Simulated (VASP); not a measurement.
# ZnNi (P4/mmm) in VASP: further runs

The runs below take ZnNi through single point, with PBEsol+D4.

All numbers are computed with VASP 6.6.1; they aren't measurements. Logs are shortened: lines on timing, memory, paths and dates and some standing lists are left out, and cuts for length are marked.

**1. The cell of the first run**

It takes space group P4/mmm (No. 123, tetragonal). Conventional cell: a = 2.670 Å, b = 2.670 Å, c = 3.133 Å, α = 90.00°, β = 90.00°, γ = 90.00°. Zn (site symmetry 4/mmm) has 8 Ni at 2.45 Å and 6 Zn at 2.67 to 3.13 Å within 3.2 Å. Within 3.2 Å of Ni (site symmetry 4/mmm) lie 8 Zn at 2.45 Å and 6 Ni at 2.67 to 3.13 Å.

**2. Single point, PBEsol+D4, collinear spin, ferromagnetic start**

The input, INCAR:

```
ALGO = Normal
EDIFF = 1E-7
ENCUT = 520
GGA = PS
ISIF = 2
ISMEAR = 0
ISPIN = 2
IVDW = 13
LASPH = True
LCHARG = True
LELF = True
LMAXMIX = 4
LORBIT = 11
LREAL = False
LVHAR = True
LWAVE = False
MAGMOM = 0 2
NBANDS = 22
NELM = 150
PREC = Accurate
SIGMA = 0.1
```

The input, KPOINTS:

```
k-points
0
Gamma
  8 8 7
```

The input, POSCAR:

```
ZnNi
1.0
    2.6699751374      0.0000000000      0.0000000000
    0.0000000000      2.6699751374      0.0000000000
    0.0000000000      0.0000000000      3.1328261784
Zn Ni
1 1
Direct
    0.5000000000      0.5000000000      0.5000000000
    0.0000000000      0.0000000000      0.0000000000
```

Potentials or basis: VASP PAW PBE potentials, release 64 (Zn, Ni).

Command:

```
cat potpaw_PBE.64/Zn/POTCAR potpaw_PBE.64/Ni/POTCAR > POTCAR
mpirun -np 1 vasp_std > vasp.out
```

OUTCAR:

```text
EDIFF = 1E-7
   ENCUT = 520
   GGA = PS
   ISIF = 2
   ISMEAR = 0
   ISPIN = 2
   IVDW = 13
   LASPH = True
   LORBIT = 11
   LREAL = False
   NELM = 150
   PREC = Accurate

 ion  position               nearest neighbor table
   1  0.500  0.500  0.500-   2 2.45   2 2.45   2 2.45   2 2.45   2 2.45   2 2.45   2 2.45   2 2.45

   2  0.000  0.000  0.000-   1 2.45   1 2.45   1 2.45   1 2.45   1 2.45   1 2.45   1 2.45   1 2.45

  LATTYP: Found a simple tetragonal cell.
 ALAT       =     2.6699751374
 C/A-ratio  =     1.1733540641

  Lattice vectors:

 A1 = (   2.6699751374,   0.0000000000,   0.0000000000)
 A2 = (   0.0000000000,   2.6699751374,   0.0000000000)
 A3 = (   0.0000000000,   0.0000000000,   3.1328261784)

Analysis of symmetry for initial positions (statically):
=====================================================================
 Subroutine PRICEL returns:
 Original cell was already a primitive cell.

 Routine SETGRP: Setting up the symmetry group for a
 simple tetragonal supercell.

 Subroutine GETGRP returns: Found 16 space group operations
 (whereof 16 operations were pure point group operations)
 out of a pool of 16 trial point group operations.

The static configuration has the point symmetry D_4h.

Analysis of symmetry for dynamics (positions and initial velocities):
=====================================================================
 Subroutine PRICEL returns:
 Original cell was already a primitive cell.

 Routine SETGRP: Setting up the symmetry group for a
 simple tetragonal supercell.

 Subroutine GETGRP returns: Found 16 space group operations
 (whereof 16 operations were pure point group operations)
 out of a pool of 16 trial point group operations.

The dynamic configuration has the point symmetry D_4h.

Analysis of structural, dynamic, and magnetic symmetry:
=====================================================================
 Subroutine PRICEL returns:
 Original cell was already a primitive cell.

 Routine SETGRP: Setting up the symmetry group for a
 simple tetragonal supercell.

 Subroutine GETGRP returns: Found 16 space group operations
 (whereof 16 operations were pure point group operations)
 out of a pool of 16 trial point group operations.

The overall configuration has the point symmetry D_4h.

 Subroutine INISYM returns: Found 16 space group operations
 (whereof 16 operations are pure point group operations),
 and found     1 'primitive' translations

----------------------------------------------------------------------------------------

                                     Primitive cell

  volume of cell :      22.3332

  direct lattice vectors                    reciprocal lattice vectors
     2.669975137  0.000000000  0.000000000     0.374535323  0.000000000  0.000000000
     0.000000000  2.669975137  0.000000000     0.000000000  0.374535323  0.000000000
     0.000000000  0.000000000  3.132826178     0.000000000  0.000000000  0.319200601

  length of vectors
     2.669975137  2.669975137  3.132826178     0.374535323  0.374535323  0.319200601

  position of ions in fractional coordinates (direct lattice)
     0.500000000  0.500000000  0.500000000
     0.000000000  0.000000000  0.000000000

  ion indices of the primitive-cell ions
   primitive index   ion index
                 1           1
                 2           2

----------------------------------------------------------------------------------------

 KPOINTS: k-points

Automatic generation of k-mesh.
 Grid dimensions read from file:
 generate k-points for:    8    8    7

 Generating k-lattice:

  Cartesian coordinates                     Fractional coordinates (reciprocal lattice)
     0.046816915  0.000000000  0.000000000     0.125000000  0.000000000  0.000000000
     0.000000000  0.046816915  0.000000000     0.000000000  0.125000000  0.000000000
     0.000000000  0.000000000  0.045600086     0.000000000  0.000000000  0.142857143

  Length of vectors
     0.046816915  0.046816915  0.045600086

  Shift w.r.t. Gamma in fractional coordinates (k-lattice)
     0.000000000  0.000000000  0.000000000

 Subroutine IBZKPT returns following result:
 ===========================================

 Found     60 irreducible k-points:

 Following reciprocal coordinates:
            Coordinates               Weight
  0.000000  0.000000  0.000000      1.000000
  0.125000  0.000000  0.000000      4.000000
  0.250000  0.000000  0.000000      4.000000
  0.375000  0.000000  0.000000      4.000000
  0.500000  0.000000  0.000000      2.000000
  0.125000  0.125000  0.000000      4.000000
[... 16 lines left out ...]
  0.375000  0.125000  0.142857     16.000000
  0.500000  0.125000  0.142857      8.000000
 [... further k-points ...]
   k-points           NKPTS =     60   k-points in BZ     NKDIM =     60   number of bands    NBANDS=     22
   number of dos      NEDOS =    301   number of ions     NIONS =      2
   total plane-waves  NPLWV =   9600
   dimension x,y,z NGX =    20 NGY =   20 NGZ =   24
   dimension x,y,z NGXF=    40 NGYF=   40 NGZF=   48
   ions per type =               1   1
   NGX,Y,Z   is equivalent  to a cutoff of  12.45, 12.45, 12.74 a.u.
   NGXF,Y,Z  is equivalent  to a cutoff of  24.91, 24.91, 25.47 a.u.
 SYSTEM =  unknown system
   PREC   = accura    normal or accurate (medium, high low for compatibility)
   ISTART =      0    job   : 0-new  1-cont  2-samecut
   ICHARG =      2    charge: 1-file 2-atom 10-const
   ISPIN  =      2    spin polarized calculation?
   LNONCOLLINEAR =      F non collinear calculations
   LSORBIT =      F    spin-orbit coupling
   LASPH  =      T    aspherical Exc in radial PAW
   ENCUT  =  520.0 eV  38.22 Ry    6.18 a.u.   4.96  4.96  5.82*2*pi/ulx,y,z
   NELM   =    150;   NELMIN=  2; NELMDL= -5     # of ELM steps
   EDIFF  = 0.1E-06   stopping-criterion for ELM
   LREAL  =      F    real-space projection
   EDIFFG = 0.1E-05   stopping-criterion for IOM
   NSW    =      0    number of steps for IOM
   IBRION =     -1    ionic relax: 0-MD 1-quasi-New 2-CG
   NFREE  =      0    steps in history (QN), initial steepest desc. (CG)
   ISIF   =      2    stress and relaxation
   ISYM   =      2    0-nonsym 1-usesym 2-fastsym
   POTIM  = 0.5000    time-step for ionic-motion
   TEBEG  =    0.0;   TEEND  =   0.0 temperature during run
   PSTRESS=    0.0 pullay stress
   NELECT =      22.0000    total number of electrons
   NUPDOWN=      -1.0000    fix difference up-down
   EMIN   =  10.00;   EMAX   =-10.00  energy-range for DOS
   EFERMI =   0.00;   METHOD = LEGACY
   ISMEAR =     0;   SIGMA  =   0.10  broadening in eV -4-tet -1-fermi 0-gaus
   EFERMI_NEDOS =   21; number of points for ismear=-14 and -15
   IALGO  =     38    algorithm
   IMIX   =      4    mixing-type and parameters
     AMIX     =   0.40;   BMIX     =  1.00
     AMIX_MAG =   1.60;   BMIX_MAG =  1.00
  volume/ion in A,a.u.               =      11.17        75.36
  Fermi-wavevector in a.u.,A,eV,Ry     =   1.628916  3.078206 36.101275  2.653369
  Thomas-Fermi vector in A             =   2.721468
   LORBIT       =     11    0 simple, 1 ext, 2 COOP (PROOUT), +10 PAW based schemes
   GGA     = PS    functional components
   LHFCALC =     F    Hartree Fock is set to
   AEXX    =    0.0000 exact exchange contribution
   IVDW    =    13    specifies the selected vdW correction
   LEPSILON=     F    determine dielectric tensor
   LRPA    =     F    only Hartree local field effects (RPA)
 spin polarized calculation
 Gauss-broadening in eV      SIGMA  =   0.10
  energy-cutoff  :      520.00
  volume of cell :       22.33
 maximum number of plane-waves:       620
 NGX is ok and might be reduce to    20
   NGX =  9   NGY =  9   NGZ = 11

 number of electron      22.0000008 magnetization      -0.0005939

 number of electron      22.0000008 magnetization       0.0002170

 Free energy of the ion-electron system (eV)
  ---------------------------------------------------
  ext. energy  EPLUGINS =         0.00000000
  ---------------------------------------------------
  free energy    TOTEN  =        -8.24960878 eV

  energy without entropy =       -8.24486920  energy(sigma->0) =       -8.24723899

 E-fermi :   6.7502     XC(G=0): -13.3376

 val. band max:        6.7415654053   @ k =   0.3750   0.3750   0.2857
 cond. band min:       6.7681305907   @ k =   0.3750   0.2500   0.4286
 fundamental gap:      0.0265651854
 Fermi energy:         6.7502401040

 spin component 1

 k-point     1 :       0.0000    0.0000    0.0000
  band No.  band energies     occupation
      1      -3.9604      1.00000
      2      -1.1935      1.00000
      3      -1.1169      1.00000
      4      -0.2163      1.00000
      5      -0.2163      1.00000
      6      -0.0195      1.00000
[... 14 lines left out ...]
     21      33.4325      0.00000
     22      35.0530      0.00000

 k-point     2 :       0.1250    0.0000    0.0000
  band No.  band energies     occupation
      1      -3.6129      1.00000
      2      -1.1231      1.00000
      3      -1.0359      1.00000
      4      -0.2778      1.00000
      5      -0.1961      1.00000
      6      -0.0673      1.00000
[... 14 lines left out ...]
     21      32.6520      0.00000
     22      33.9889      0.00000

 k-point     3 :       0.2500    0.0000    0.0000
  band No.  band energies     occupation
      1      -2.6285      1.00000
      2      -0.9718      1.00000
      3      -0.7771      1.00000
      4      -0.4234      1.00000
      5      -0.1811      1.00000
      6      -0.1468      1.00000
[... 14 lines left out ...]
     21      31.9739      0.00000
     22      33.1533      0.00000
[... 476 lines left out ...]
 k-point    23 :       0.3750    0.1250    0.1429
  band No.  band energies     occupation
      1      -1.1610      1.00000
      2      -0.7729      1.00000
      3      -0.6003      1.00000
      4      -0.4947      1.00000
      5      -0.2467      1.00000
      6       0.4351      1.00000
[... 14 lines left out ...]
     21      33.5497      0.00000
     22      34.4025      0.00000

 k-point    24 :       0.5000    0.1250    0.1429
  band No.  band energies     occupation
      1      -0.8717      1.00000
      2      -0.8455      1.00000
      3      -0.5758      1.00000
      4      -0.5470      1.00000
      5      -0.2360      1.00000
      6       1.9679      1.00000
[... 14 lines left out ...]
     21      32.2278      0.00000
     22      33.2626      0.00000

 [... further k-points ...]

 spin component 2

 k-point     1 :       0.0000    0.0000    0.0000
  band No.  band energies     occupation
      1      -3.9605      1.00000
      2      -1.1935      1.00000
      3      -1.1169      1.00000
      4      -0.2162      1.00000
      5      -0.2162      1.00000
      6      -0.0194      1.00000
[... 14 lines left out ...]
     21      33.4325      0.00000
     22      35.0530      0.00000

 k-point     2 :       0.1250    0.0000    0.0000
  band No.  band energies     occupation
      1      -3.6129      1.00000
      2      -1.1231      1.00000
      3      -1.0359      1.00000
      4      -0.2778      1.00000
      5      -0.1960      1.00000
      6      -0.0673      1.00000
[... 14 lines left out ...]
     21      32.6519      0.00000
     22      33.9888      0.00000

 k-point     3 :       0.2500    0.0000    0.0000
  band No.  band energies     occupation
      1      -2.6286      1.00000
      2      -0.9718      1.00000
      3      -0.7771      1.00000
      4      -0.4233      1.00000
      5      -0.1810      1.00000
      6      -0.1468      1.00000
[... 14 lines left out ...]
     21      31.9739      0.00000
     22      33.1533      0.00000
[... 476 lines left out ...]
 k-point    23 :       0.3750    0.1250    0.1429
  band No.  band energies     occupation
      1      -1.1610      1.00000
      2      -0.7729      1.00000
      3      -0.6003      1.00000
      4      -0.4946      1.00000
      5      -0.2466      1.00000
      6       0.4351      1.00000
[... 14 lines left out ...]
     21      33.5496      0.00000
     22      34.4025      0.00000

 k-point    24 :       0.5000    0.1250    0.1429
  band No.  band energies     occupation
      1      -0.8717      1.00000
      2      -0.8454      1.00000
      3      -0.5758      1.00000
      4      -0.5470      1.00000
      5      -0.2360      1.00000
      6       1.9679      1.00000
[... 14 lines left out ...]
     21      32.2277      0.00000
     22      33.2625      0.00000

 [... further k-points ...]

------------------------ aborting loop because EDIFF is reached ----------------------------------------

  DFT-D4 for vdW energy calculation

  Edisp (eV):   -0.50307

  FORCE on cell =-STRESS in cart. coord.  units (eV):
  Direction    XX          YY          ZZ          XY          YZ          ZX
  --------------------------------------------------------------------------------------
  -------------------------------------------------------------------------------------
  Total       0.25346     0.25346     0.50180     0.00000     0.00000     0.00000
  in kB      18.18299    18.18299    35.99892     0.00000     0.00000     0.00000
  external pressure =       24.12 kB  Pullay stress =        0.00 kB

 VOLUME and BASIS-vectors are now :
 -----------------------------------------------------------------------------
  energy-cutoff  :      520.00
  volume of cell :       22.33
      direct lattice vectors                 reciprocal lattice vectors
     2.669975137  0.000000000  0.000000000     0.374535323  0.000000000  0.000000000
     0.000000000  2.669975137  0.000000000     0.000000000  0.374535323  0.000000000
     0.000000000  0.000000000  3.132826178     0.000000000  0.000000000  0.319200601

 POSITION                                       TOTAL-FORCE (eV/Angst)
 -----------------------------------------------------------------------------------
      1.33499      1.33499      1.56641         0.000000      0.000000      0.000000
      0.00000      0.00000      0.00000         0.000000      0.000000      0.000000
 -----------------------------------------------------------------------------------
    total drift:                               -0.000000      0.000000      0.000000

  FREE ENERGIE OF THE ION-ELECTRON SYSTEM (eV)
  ---------------------------------------------------
  free  energy   TOTEN  =        -8.7526793665 eV

  energy  without entropy=       -8.7479397848  energy(sigma->0) =       -8.75030958

 total charge

# of ion       s       p       d       tot
------------------------------------------
    1        0.633   0.624   9.761  11.018
    2        0.456   0.489   8.460   9.405
--------------------------------------------------
tot          1.089   1.113  18.221  20.423

 magnetization (x)

# of ion       s       p       d       tot
------------------------------------------
    1       -0.000  -0.000   0.000  -0.000
    2       -0.000  -0.000   0.000   0.000
--------------------------------------------------
tot         -0.000  -0.000   0.000   0.000
```

It took 1.8 min on 1 thread of Intel Xeon (Emerald Rapids), shared host; peak memory 0.17 GiB.

Results:

```
Free energy                                           : -8.7527 eV
Pressure                                              : 2.4 GPa
Band gap on the k mesh                                : zero (filled and empty bands overlap)
Net moment                                            : 0.00 μB per cell
Valence electrons inside the program's atomic spheres : Zn 11.02; Ni 9.40
Dispersion energy per atom                            : -0.252 eV
```

Levels at points of the mesh, in eV from the Fermi level:
Spin up:
| k point | band 8 | band 9 | band 10 | band 11 | band 12 | band 13 | band 14 | band 15 |
| --- | --- | --- | --- | --- | --- | --- | --- | --- |
| (0.00, 0.00, 0.00) | -2.33 | -1.01 | -1.01 | -0.79 | 3.84 | 9.71 | 9.71 | 10.32 |
| (0.50, 0.00, 0.00) | -2.49 | -2.43 | -1.60 | -1.11 | 0.32 | 11.31 | 11.59 | 12.60 |
| (0.50, 0.50, 0.00) | -1.43 | -1.43 | -0.71 | -0.71 | -0.39 | 4.91 | 5.41 | 13.36 |
Spin down:
```csv
k point,band 7,band 8,band 9,band 10,band 11,band 12,band 13,band 14,band 15,band 16
"(0.00, 0.00, 0.00)",-2.56,-2.33,-1.01,-1.01,-0.79,3.84,9.71,9.71,10.32,14.90
"(0.50, 0.00, 0.00)",-4.18,-2.49,-2.43,-1.60,-1.11,0.32,11.31,11.59,12.60,14.37
"(0.50, 0.50, 0.00)",-1.62,-1.43,-1.43,-0.71,-0.71,-0.39,4.91,5.41,13.36,14.89
```

Caveat: the moments typed at the start vanished in this run; the PAW data sets were made with another functional, which shifts forces and pressure a little.

**3. Single point, PBEsol+D4, collinear spin, ferromagnetic start**

This run uses another cell than the first one, of 11.27 Å³/atom.

The input, INCAR:

```
PREC     = Accurate       # precision mode
ENCUT    = 520            # plane-wave cutoff, eV
EDIFF    = 1E-6           # SCF threshold, eV
ISMEAR   = 0              # smearing method
SIGMA    = 0.1            # smearing width, eV
LREAL    = F              # projectors in reciprocal space
LASPH    = T              # aspherical terms in the spheres
NELM     = 150            # most SCF steps
ALGO     = Normal         # electronic algorithm
ISIF     = 2              # what is computed and relaxed
LWAVE    = F              # write WAVECAR
LCHARG   = T              # write CHGCAR
ISPIN    = 2              # spin polarisation
MAGMOM   = 0 2            # initial moments
LORBIT   = 11             # projections on sites
LMAXMIX  = 4              # l up to which the mixer works
GGA      = PS             # functional
IVDW     = 13             # dispersion correction
LELF     = T              # ELF
LVHAR    = T            
NBANDS   = 22             # bands
```

The input, KPOINTS:

```
Automatic mesh
0
Gamma
  8 8 7
```

The input, POSCAR:

```
ZnNi
1.0
    2.6775942143      0.0000000000      0.0000000000
    0.0000000000      2.6775942143      0.0000000000
    0.0000000000      0.0000000000      3.1428148933
Zn Ni
1 1
Direct
    0.5000000000      0.5000000000      0.5000000000
    0.0000000000      0.0000000000      0.0000000000
```

Potentials or basis: VASP PAW PBE potentials, release 64 (Zn, Ni).

Command:

```
cat potpaw_PBE.64/Zn/POTCAR potpaw_PBE.64/Ni/POTCAR > POTCAR
mpirun -np 1 vasp_std > vasp.out
```

Run time: 1.8 min. Hardware: 1 thread of Intel Xeon (Emerald Rapids), shared host; peak memory 0.17 GiB.

Results (log left out):

| Property | Result |
| --- | --- |
| Free energy | -8.7547 eV |
| Pressure | 0.7 GPa |
| Band gap on the k mesh | zero (filled and empty bands overlap) |
| Net moment | 0.00 μB per cell |
| Valence electrons inside the program's atomic spheres | Zn 11.01; Ni 9.39 |
| Dispersion energy per atom | -0.250 eV |

Stress tensor (GPa, compression positive):
```
0.16 0.00 0.00
0.00 0.16 0.00
0.00 0.00 1.89
```

Levels at points of the mesh, in eV from the Fermi level:
Spin up:
| k point | band 9 | band 10 | band 11 | band 12 | band 13 | band 14 |
| --- | --- | --- | --- | --- | --- | --- |
| (0.00, 0.00, 0.00) | -1.00 | -1.00 | -0.78 | 3.82 | 9.66 | 9.66 |
| (0.50, 0.00, 0.00) | -2.40 | -1.58 | -1.09 | 0.31 | 11.23 | 11.52 |
| (0.50, 0.50, 0.00) | -1.42 | -0.69 | -0.69 | -0.38 | 4.85 | 5.37 |
Spin down:
| k point | band 8 | band 9 | band 10 | band 11 | band 12 | band 13 | band 14 | band 15 |
| --- | --- | --- | --- | --- | --- | --- | --- | --- |
| (0.00, 0.00, 0.00) | -2.30 | -1.00 | -1.00 | -0.78 | 3.82 | 9.66 | 9.66 | 10.24 |
| (0.50, 0.00, 0.00) | -2.45 | -2.40 | -1.58 | -1.09 | 0.31 | 11.23 | 11.52 | 12.52 |
| (0.50, 0.50, 0.00) | -1.42 | -1.42 | -0.69 | -0.69 | -0.38 | 4.85 | 5.37 | 13.27 |

Caveat: the moments typed at the start vanished in this run; the PAW data sets were made with another functional, which shifts forces and pressure a little.

(Continued in part 2 of 3.)

The gap in the log of VASP goes by the Fermi energy; the results here count the filled bands.